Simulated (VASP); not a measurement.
# HfIN (R-3m) in VASP: single point with LDA

Aim: the single point of HfIN with LDA.

All numbers are computed with VASP 6.6.1; they aren't measurements. Logs are shortened: lines on timing, memory, paths and dates and some standing lists are left out, and cuts for length are marked.

## Step 1: Starting point

The structure is trigonal, space group R-3m (No. 166). Conventional cell: a = 3.693 Å, b = 3.693 Å, c = 32.336 Å, α = 90.00°, β = 90.00°, γ = 120.00°. Hf (site symmetry 3m) is surrounded by 4 N at 2.12 to 2.17 Å. I (site symmetry 3m) is surrounded by 3 Hf at 3.06 Å and 3 N at 3.36 Å. N (site symmetry 3m) is surrounded by 4 Hf at 2.12 to 2.17 Å.

The cell comes from a database or a generator and needn't be the stable form of this composition.

## Step 2: Single point, LDA

INCAR reads:

```
SYSTEM = HfIN
PREC = Accurate ; ENCUT = 520
EDIFF = 1E-6 ; ISMEAR = -1
SIGMA = 0.1 ; LREAL = .False.
LASPH = .True. ; NELM = 100
ALGO = Normal ; ISIF = 2
LWAVE = .False. ; LCHARG = .True.
LELF = .True. ; LVHAR = .True.
NBANDS = 31
```

KPOINTS reads:

```
regular mesh
0
Gamma
  4 4 4
  0 0 0
```

POSCAR reads:

```
HfIN
1.0
    1.8463805506      1.0660083079     10.7786484373
   -1.8463805506      1.0660083079     10.7786484373
    0.0000000000     -2.1320166158     10.7786484373
Hf I N
2 2 2
Direct
    0.7944020000      0.7944020000      0.7944020000
    0.2055980000      0.2055980000      0.2055980000
    0.3930472600      0.3930472600      0.3930472600
    0.6069527400      0.6069527400      0.6069527400
    0.1399443400      0.1399443400      0.1399443400
    0.8600556600      0.8600556600      0.8600556600
```

Potentials or basis: VASP PAW LDA potentials, release 64 (Hf_pv, I, N).

Started as:

```
cat potpaw_LDA.64/Hf_pv/POTCAR potpaw_LDA.64/I/POTCAR potpaw_LDA.64/N/POTCAR > POTCAR
mpirun -np 1 vasp_std > vasp.out
```

OUTCAR:

```text
SYSTEM = HfIN
   PREC = Accurate
   ENCUT = 520
   EDIFF = 1E-6
   ISMEAR = -1
   LREAL = .False.
   LASPH = .True.
   NELM = 100
   ISIF = 2

 ion  position               nearest neighbor table
   1  0.794  0.794  0.794-   6 2.12   5 2.17   5 2.17   5 2.17   3 3.06   3 3.06   3 3.06   2 3.30
                             2 3.30   2 3.30
   2  0.206  0.206  0.206-   5 2.12   6 2.17   6 2.17   6 2.17   4 3.06   4 3.06   4 3.06   1 3.30
                             1 3.30   1 3.30
   3  0.393  0.393  0.393-   1 3.06   1 3.06   1 3.06
   4  0.607  0.607  0.607-   2 3.06   2 3.06   2 3.06
   5  0.140  0.140  0.140-   2 2.12   1 2.17   1 2.17   1 2.17
   6  0.860  0.860  0.860-   1 2.12   2 2.17   2 2.17   2 2.17

  LATTYP: Found a trigonal (rhomboedric) cell.
 ALAT       =    10.9874818309
 COS(alpha) =     0.9435224187

  Lattice vectors:

 A1 = (   1.8463805506,   1.0660083079,  10.7786484373)
 A2 = (  -1.8463805506,   1.0660083079,  10.7786484373)
 A3 = (   0.0000000000,  -2.1320166158,  10.7786484373)

Analysis of symmetry for initial positions (statically):
=====================================================================
 Subroutine PRICEL returns:
 Original cell was already a primitive cell.

 Routine SETGRP: Setting up the symmetry group for a
 trigonal (rhombohedral) supercell.

 Subroutine GETGRP returns: Found 12 space group operations
 (whereof 12 operations were pure point group operations)
 out of a pool of 12 trial point group operations.

The static configuration has the point symmetry D_3d.

Analysis of symmetry for dynamics (positions and initial velocities):
=====================================================================
 Subroutine PRICEL returns:
 Original cell was already a primitive cell.

 Routine SETGRP: Setting up the symmetry group for a
 trigonal (rhombohedral) supercell.

 Subroutine GETGRP returns: Found 12 space group operations
 (whereof 12 operations were pure point group operations)
 out of a pool of 12 trial point group operations.

The dynamic configuration has the point symmetry D_3d.

 Subroutine INISYM returns: Found 12 space group operations
 (whereof 12 operations are pure point group operations),
 and found     1 'primitive' translations

----------------------------------------------------------------------------------------

                                     Primitive cell

  volume of cell :     127.2909

  direct lattice vectors                    reciprocal lattice vectors
     1.846380551  1.066008308 10.778648437     0.270800080  0.156346499  0.030925337
    -1.846380551  1.066008308 10.778648437    -0.270800080  0.156346499  0.030925337
     0.000000000 -2.132016616 10.778648437     0.000000000 -0.312692998  0.030925337

  length of vectors
    10.987481831 10.987481831 10.987481831     0.314218534  0.314218534  0.314218534

  position of ions in fractional coordinates (direct lattice)
     0.794402000  0.794402000  0.794402000
     0.205598000  0.205598000  0.205598000
     0.393047260  0.393047260  0.393047260
     0.606952740  0.606952740  0.606952740
     0.139944340  0.139944340  0.139944340
     0.860055660  0.860055660  0.860055660

  ion indices of the primitive-cell ions
   primitive index   ion index
                 1           1
                 2           2
                 3           3
                 4           4
                 5           5
                 6           6

----------------------------------------------------------------------------------------

 KPOINTS: regular mesh

Automatic generation of k-mesh.
 Grid dimensions read from file:
 generate k-points for:    4    4    4

 Generating k-lattice:

  Cartesian coordinates                     Fractional coordinates (reciprocal lattice)
     0.067700020  0.039086625  0.007731334     0.250000000  0.000000000 -0.000000000
    -0.067700020  0.039086625  0.007731334     0.000000000  0.250000000 -0.000000000
     0.000000000 -0.078173249  0.007731334    -0.000000000 -0.000000000  0.250000000

  Length of vectors
     0.078554634  0.078554634  0.078554634

  Shift w.r.t. Gamma in fractional coordinates (k-lattice)
     0.000000000  0.000000000  0.000000000

 Subroutine IBZKPT returns following result:
 ===========================================

 Found     13 irreducible k-points:

 Following reciprocal coordinates:
            Coordinates               Weight
  0.000000  0.000000  0.000000      1.000000
  0.250000  0.000000 -0.000000      6.000000
  0.500000  0.000000 -0.000000      3.000000
  0.250000  0.250000 -0.000000      6.000000
  0.500000  0.250000  0.000000     12.000000
 -0.250000  0.250000  0.000000      6.000000
  0.500000  0.500000 -0.000000      3.000000
  0.250000  0.250000  0.250000      2.000000
  0.500000  0.250000  0.250000      6.000000
 -0.250000  0.250000  0.250000      6.000000
  0.500000  0.500000  0.250000      6.000000
 -0.250000  0.500000  0.250000      6.000000
  0.500000  0.500000  0.500000      1.000000
   k-points           NKPTS =     13   k-points in BZ     NKDIM =     13   number of bands    NBANDS=     31
   number of dos      NEDOS =    301   number of ions     NIONS =      6
   total plane-waves  NPLWV = 592704
   dimension x,y,z NGX =    84 NGY =   84 NGZ =   84
   dimension x,y,z NGXF=   168 NGYF=  168 NGZF=  168
   ions per type =               2   2   2
   NGX,Y,Z   is equivalent  to a cutoff of  12.71, 12.71, 12.71 a.u.
   NGXF,Y,Z  is equivalent  to a cutoff of  25.42, 25.42, 25.42 a.u.
 SYSTEM =  HfIN
   PREC   = accura    normal or accurate (medium, high low for compatibility)
   ISTART =      0    job   : 0-new  1-cont  2-samecut
   ICHARG =      2    charge: 1-file 2-atom 10-const
   ISPIN  =      1    spin polarized calculation?
   LNONCOLLINEAR =      F non collinear calculations
   LSORBIT =      F    spin-orbit coupling
   LASPH  =      T    aspherical Exc in radial PAW
   ENCUT  =  520.0 eV  38.22 Ry    6.18 a.u.  20.43 20.43 20.43*2*pi/ulx,y,z
   NELM   =    100;   NELMIN=  2; NELMDL= -5     # of ELM steps
   EDIFF  = 0.1E-05   stopping-criterion for ELM
   LREAL  =      F    real-space projection
   EDIFFG = 0.1E-04   stopping-criterion for IOM
   NSW    =      0    number of steps for IOM
   IBRION =     -1    ionic relax: 0-MD 1-quasi-New 2-CG
   NFREE  =      0    steps in history (QN), initial steepest desc. (CG)
   ISIF   =      2    stress and relaxation
   ISYM   =      2    0-nonsym 1-usesym 2-fastsym
   POTIM  = 0.5000    time-step for ionic-motion
   TEBEG  =    0.0;   TEEND  =   0.0 temperature during run
   PSTRESS=    0.0 pullay stress
   NELECT =      44.0000    total number of electrons
   NUPDOWN=      -1.0000    fix difference up-down
   EMIN   =  10.00;   EMAX   =-10.00  energy-range for DOS
   EFERMI =   0.00;   METHOD = LEGACY
   ISMEAR =    -1;   SIGMA  =   0.10  broadening in eV -4-tet -1-fermi 0-gaus
   EFERMI_NEDOS =   21; number of points for ismear=-14 and -15
   IALGO  =     38    algorithm
   IMIX   =      4    mixing-type and parameters
     AMIX     =   0.40;   BMIX     =  1.00
     AMIX_MAG =   1.60;   BMIX_MAG =  1.00
  volume/ion in A,a.u.               =      21.22       143.17
  Fermi-wavevector in a.u.,A,eV,Ry     =   1.148929  2.171161 17.960212  1.320038
  Thomas-Fermi vector in A             =   2.285602
   LORBIT       =      0    0 simple, 1 ext, 2 COOP (PROOUT), +10 PAW based schemes
   GGA     = CA    functional components
   LHFCALC =     F    Hartree Fock is set to
   AEXX    =    0.0000 exact exchange contribution
   IVDW    =     0    specifies the selected vdW correction
   LEPSILON=     F    determine dielectric tensor
   LRPA    =     F    only Hartree local field effects (RPA)
 non-spin polarized calculation
  energy-cutoff  :      520.00
  volume of cell :      127.29
 maximum number of plane-waves:      3449
 NGX is ok and might be reduce to    84
   NGX = 41   NGY = 41   NGZ = 41

 number of electron      44.0000000 magnetization

 Free energy of the ion-electron system (eV)
  ---------------------------------------------------
  ext. energy  EPLUGINS =         0.00000000
  ---------------------------------------------------
  free energy    TOTEN  =       -52.79059150 eV

  energy without entropy =      -52.78972783  energy(sigma->0) =      -52.79015967

 E-fermi :   5.5084     XC(G=0): -10.2563

 val. band max:        4.9006746296   @ k =   0.5000   0.5000   0.5000
 cond. band min:       6.2037378401   @ k =  -0.2500   0.2500   0.0000
 fundamental gap:      1.3030632106
 Fermi energy:         5.5084341013

 k-point     1 :       0.0000    0.0000    0.0000
  band No.  band energies     occupation
      1     -26.0279      2.00000
      2     -25.7928      2.00000
      3     -25.7928      2.00000
      4     -25.7184      2.00000
      5     -25.7184      2.00000
      6     -25.6975      2.00000
[... 23 lines left out ...]
     30      11.5330      0.00000
     31      11.9059      0.00000

 k-point     2 :       0.2500    0.0000   -0.0000
  band No.  band energies     occupation
      1     -26.0220      2.00000
      2     -25.9273      2.00000
      3     -25.8248      2.00000
      4     -25.7819      2.00000
      5     -25.7334      2.00000
      6     -25.6908      2.00000
[... 23 lines left out ...]
     30      10.1798      0.00000
     31      10.5039      0.00000

 k-point     3 :       0.5000    0.0000   -0.0000
  band No.  band energies     occupation
      1     -26.0494      2.00000
      2     -26.0446      2.00000
      3     -25.8552      2.00000
      4     -25.7816      2.00000
      5     -25.7496      2.00000
      6     -25.7259      2.00000
[... 23 lines left out ...]
     30       9.4323      0.00000
     31       9.8164      0.00000

 k-point     4 :       0.2500    0.2500   -0.0000
  band No.  band energies     occupation
      1     -26.0220      2.00000
      2     -25.9273      2.00000
      3     -25.8248      2.00000
      4     -25.7819      2.00000
      5     -25.7334      2.00000
      6     -25.6908      2.00000
[... 23 lines left out ...]
     30      10.3395      0.00000
     31      10.5248      0.00000

 k-point     5 :       0.5000    0.2500    0.0000
  band No.  band energies     occupation
      1     -26.0337      2.00000
      2     -26.0056      2.00000
      3     -25.9027      2.00000
      4     -25.7879      2.00000
      5     -25.7652      2.00000
      6     -25.7134      2.00000
[... 23 lines left out ...]
     30      10.2071      0.00000
     31      10.4853      0.00000

 k-point     6 :      -0.2500    0.2500    0.0000
  band No.  band energies     occupation
      1     -26.0337      2.00000
      2     -26.0056      2.00000
      3     -25.9027      2.00000
      4     -25.7879      2.00000
      5     -25.7652      2.00000
      6     -25.7134      2.00000
[... 23 lines left out ...]
     30      10.4044      0.00000
     31      10.4483      0.00000

 k-point     7 :       0.5000    0.5000   -0.0000
  band No.  band energies     occupation
      1     -26.0494      2.00000
      2     -26.0446      2.00000
      3     -25.8552      2.00000
      4     -25.7816      2.00000
      5     -25.7496      2.00000
      6     -25.7259      2.00000
[... 23 lines left out ...]
     30       9.3307      0.00000
     31       9.8476      0.00000

 k-point     8 :       0.2500    0.2500    0.2500
  band No.  band energies     occupation
      1     -26.0279      2.00000
      2     -25.7928      2.00000
      3     -25.7928      2.00000
      4     -25.7184      2.00000
      5     -25.7184      2.00000
      6     -25.6975      2.00000
[... 23 lines left out ...]
     30      10.8637      0.00000
     31      11.8965      0.00000

 k-point     9 :       0.5000    0.2500    0.2500
  band No.  band energies     occupation
      1     -26.0220      2.00000
      2     -25.9273      2.00000
      3     -25.8248      2.00000
      4     -25.7819      2.00000
      5     -25.7334      2.00000
      6     -25.6908      2.00000
[... 23 lines left out ...]
     30      10.0931      0.00000
     31      10.5871      0.00000

 k-point    10 :      -0.2500    0.2500    0.2500
  band No.  band energies     occupation
      1     -26.0494      2.00000
      2     -26.0446      2.00000
      3     -25.8552      2.00000
      4     -25.7816      2.00000
      5     -25.7496      2.00000
      6     -25.7259      2.00000
[... 23 lines left out ...]
     30       9.3856      0.00000
     31       9.7061      0.00000

 k-point    11 :       0.5000    0.5000    0.2500
  band No.  band energies     occupation
      1     -26.0220      2.00000
      2     -25.9273      2.00000
      3     -25.8248      2.00000
      4     -25.7819      2.00000
      5     -25.7334      2.00000
      6     -25.6908      2.00000
[... 23 lines left out ...]
     30      10.2383      0.00000
     31      10.7209      0.00000

 k-point    12 :      -0.2500    0.5000    0.2500
  band No.  band energies     occupation
      1     -26.0337      2.00000
      2     -26.0056      2.00000
      3     -25.9027      2.00000
      4     -25.7879      2.00000
      5     -25.7652      2.00000
      6     -25.7134      2.00000
[... 23 lines left out ...]
     30      10.0824      0.00000
     31      10.5776      0.00000

 k-point    13 :       0.5000    0.5000    0.5000
  band No.  band energies     occupation
      1     -26.0279      2.00000
      2     -25.7928      2.00000
      3     -25.7928      2.00000
      4     -25.7184      2.00000
      5     -25.7184      2.00000
      6     -25.6975      2.00000
[... 23 lines left out ...]
     30      10.2214      0.00000
     31      11.9076      0.00000

------------------------ aborting loop because EDIFF is reached ----------------------------------------

  FORCE on cell =-STRESS in cart. coord.  units (eV):
  Direction    XX          YY          ZZ          XY          YZ          ZX
  --------------------------------------------------------------------------------------
  -------------------------------------------------------------------------------------
  Total       -3.9470718     -3.9470718     -3.9090589      0.0000000      0.0000000      0.0000000
  in kB      -49.6807612    -49.6807612    -49.2023027      0.0000000      0.0000000      0.0000000
  external PRESSURE =     -49.5212750 kB  Pullay stress =       0.0000000 kB

 VOLUME and BASIS-vectors are now :
 -----------------------------------------------------------------------------
  energy-cutoff  :      520.00
  volume of cell :      127.29
      direct lattice vectors                 reciprocal lattice vectors
     1.846380551  1.066008308 10.778648437     0.270800080  0.156346499  0.030925337
    -1.846380551  1.066008308 10.778648437    -0.270800080  0.156346499  0.030925337
     0.000000000 -2.132016616 10.778648437     0.000000000 -0.312692998  0.030925337

 POSITION                                       TOTAL-FORCE (eV/Angst)
 -----------------------------------------------------------------------------------
      0.00000      0.00000     25.68774         0.000000     -0.000000      0.241367
      0.00000      0.00000      6.64821         0.000000      0.000000     -0.241367
      0.00000      0.00000     12.70955         0.000000      0.000000      0.371748
      0.00000      0.00000     19.62639         0.000000     -0.000000     -0.371748
      0.00000      0.00000      4.52523         0.000000      0.000000     -0.049354
      0.00000      0.00000     27.81071         0.000000     -0.000000      0.049354
 -----------------------------------------------------------------------------------
    total drift:                               -0.000000     -0.000000      0.000000

  FREE ENERGIE OF THE ION-ELECTRON SYSTEM (eV)
  ---------------------------------------------------
  free  energy   TOTEN  =       -52.7905914990 eV

  energy  without entropy=      -52.7897278344  energy(sigma->0) =      -52.79015967
```

It took 5.6 min on 1 thread of Intel Xeon 6975P-C (Granite Rapids), shared host; peak memory 0.71 GiB.

What came out:

```
Free energy            : -52.7906 eV
Pressure               : -5.0 GPa
Largest force          : 0.372 eV/Å
Band gap on the k mesh : 1.30 eV, indirect (least direct gap 2.05 eV)
```

Forces in eV/Å, atoms in the order of the input:
```
Hf   0.000  0.000  0.241
Hf   0.000  0.000 -0.241
I    0.000  0.000  0.372
I    0.000  0.000 -0.372
N    0.000  0.000 -0.049
N    0.000  0.000  0.049
```

Levels at points of the mesh, in eV from the valence-band top:
```csv
k point,band 19,band 20,band 21,band 22,band 23,band 24,band 25,band 26
"(0.00, 0.00, 0.00)",-0.15,-0.15,-0.06,-0.06,1.99,2.09,2.09,3.35
"(0.50, 0.00, 0.00)",-1.86,-1.81,-1.50,-1.47,1.84,2.74,2.96,3.48
"(0.50, 0.50, 0.00)",-1.99,-1.59,-1.58,-1.38,1.89,2.71,3.07,3.36
"(0.50, 0.50, 0.50)",-0.20,-0.20,0.00,0.00,2.09,2.09,2.14,3.28
```

Caveat: the k mesh is coarse (spacing up to 0.49 Å⁻¹), so the values aren't converged; spin-orbit coupling is left out, which moves the levels of the heavy elements. A k mesh can miss the band edges.
